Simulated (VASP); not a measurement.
Set up this calculation in VASP 6.6.1, as the native input.

```
Task                   : single point
Functional             : PBEsol
Potentials or basis    : VASP PAW PBE potentials, release 64 (Ti_sv, Cu, Sb)
Cutoff                 : 520 eV
k mesh                 : 10 × 10 × 6
Occupations            : gaussian, width 0.1 eV
Spin                   : no spin polarisation
Dipole correction      : no
Further INCAR settings : ALGO = Normal; EDIFF = 1e-06; NBANDS = 34
```

The structure of Ti2CuSb3 lies in POSCAR:

```
Ti2CuSb3
1.0
    3.5987725293      0.0000000000      0.0000000000
    0.0000000000      3.5987725293      0.0000000000
    0.0000000000      0.0000000000      7.8445709081
Ti Cu Sb
2 1 3
Direct
    0.0000000000      0.5000000000      0.7376788978
    0.5000000000      0.0000000000      0.2623211022
    0.0000000000      0.0000000000      0.0000000000
    0.0000000000      0.5000000000      0.3769086372
    0.5000000000      0.0000000000      0.6230913628
    0.5000000000      0.5000000000      0.0000000000
```

This cell differs from its parent crystal: equal strain along all axes, cell held: -4.0 %, then relaxed in part.

These files were run (other wordings do the same):

INCAR

```
PREC     = Accurate       # precision mode
ENCUT    = 520            # plane-wave cutoff, eV
EDIFF    = 1E-6           # SCF threshold, eV
ISMEAR   = 0              # smearing method
SIGMA    = 0.1            # smearing width, eV
LREAL    = F              # projectors in reciprocal space
LASPH    = T              # aspherical terms in the spheres
NELM     = 100            # most SCF steps
ALGO     = Normal         # electronic algorithm
ISIF     = 2              # what is computed and relaxed
LWAVE    = F              # write WAVECAR
LCHARG   = F              # write CHGCAR
GGA      = PS             # functional
NBANDS   = 34             # bands
```

KPOINTS

```
Automatic mesh
0
Gamma
  10 10 6
```

Potentials or basis: VASP PAW PBE potentials, release 64 (Ti_sv, Cu, Sb).

Command:

```bash
$ cat potpaw_PBE.64/Ti_sv/POTCAR potpaw_PBE.64/Cu/POTCAR potpaw_PBE.64/Sb/POTCAR > POTCAR
$ mpirun -np 1 vasp_std > vasp.out
```

Results of the run:

The pressure is 17.4 GPa. The largest force is 0.016 eV/Å and the band gap on the k mesh is zero (bands 25 and 26 overlap by 2.45 eV).

Caveat: the cell differs from its parent crystal (equal strain along all axes, cell held: -4.0 %, then relaxed in part); the cell stands under pressure; the PAW data sets were made with another functional, which shifts forces and pressure a little; spin-orbit coupling is left out, which moves the levels of the heavy elements.

It took 5.6 min on 1 thread of Intel(R) Xeon(R) Platinum 8559C (Emerald Rapids), with other jobs on the host, peak memory 0.4 GiB.
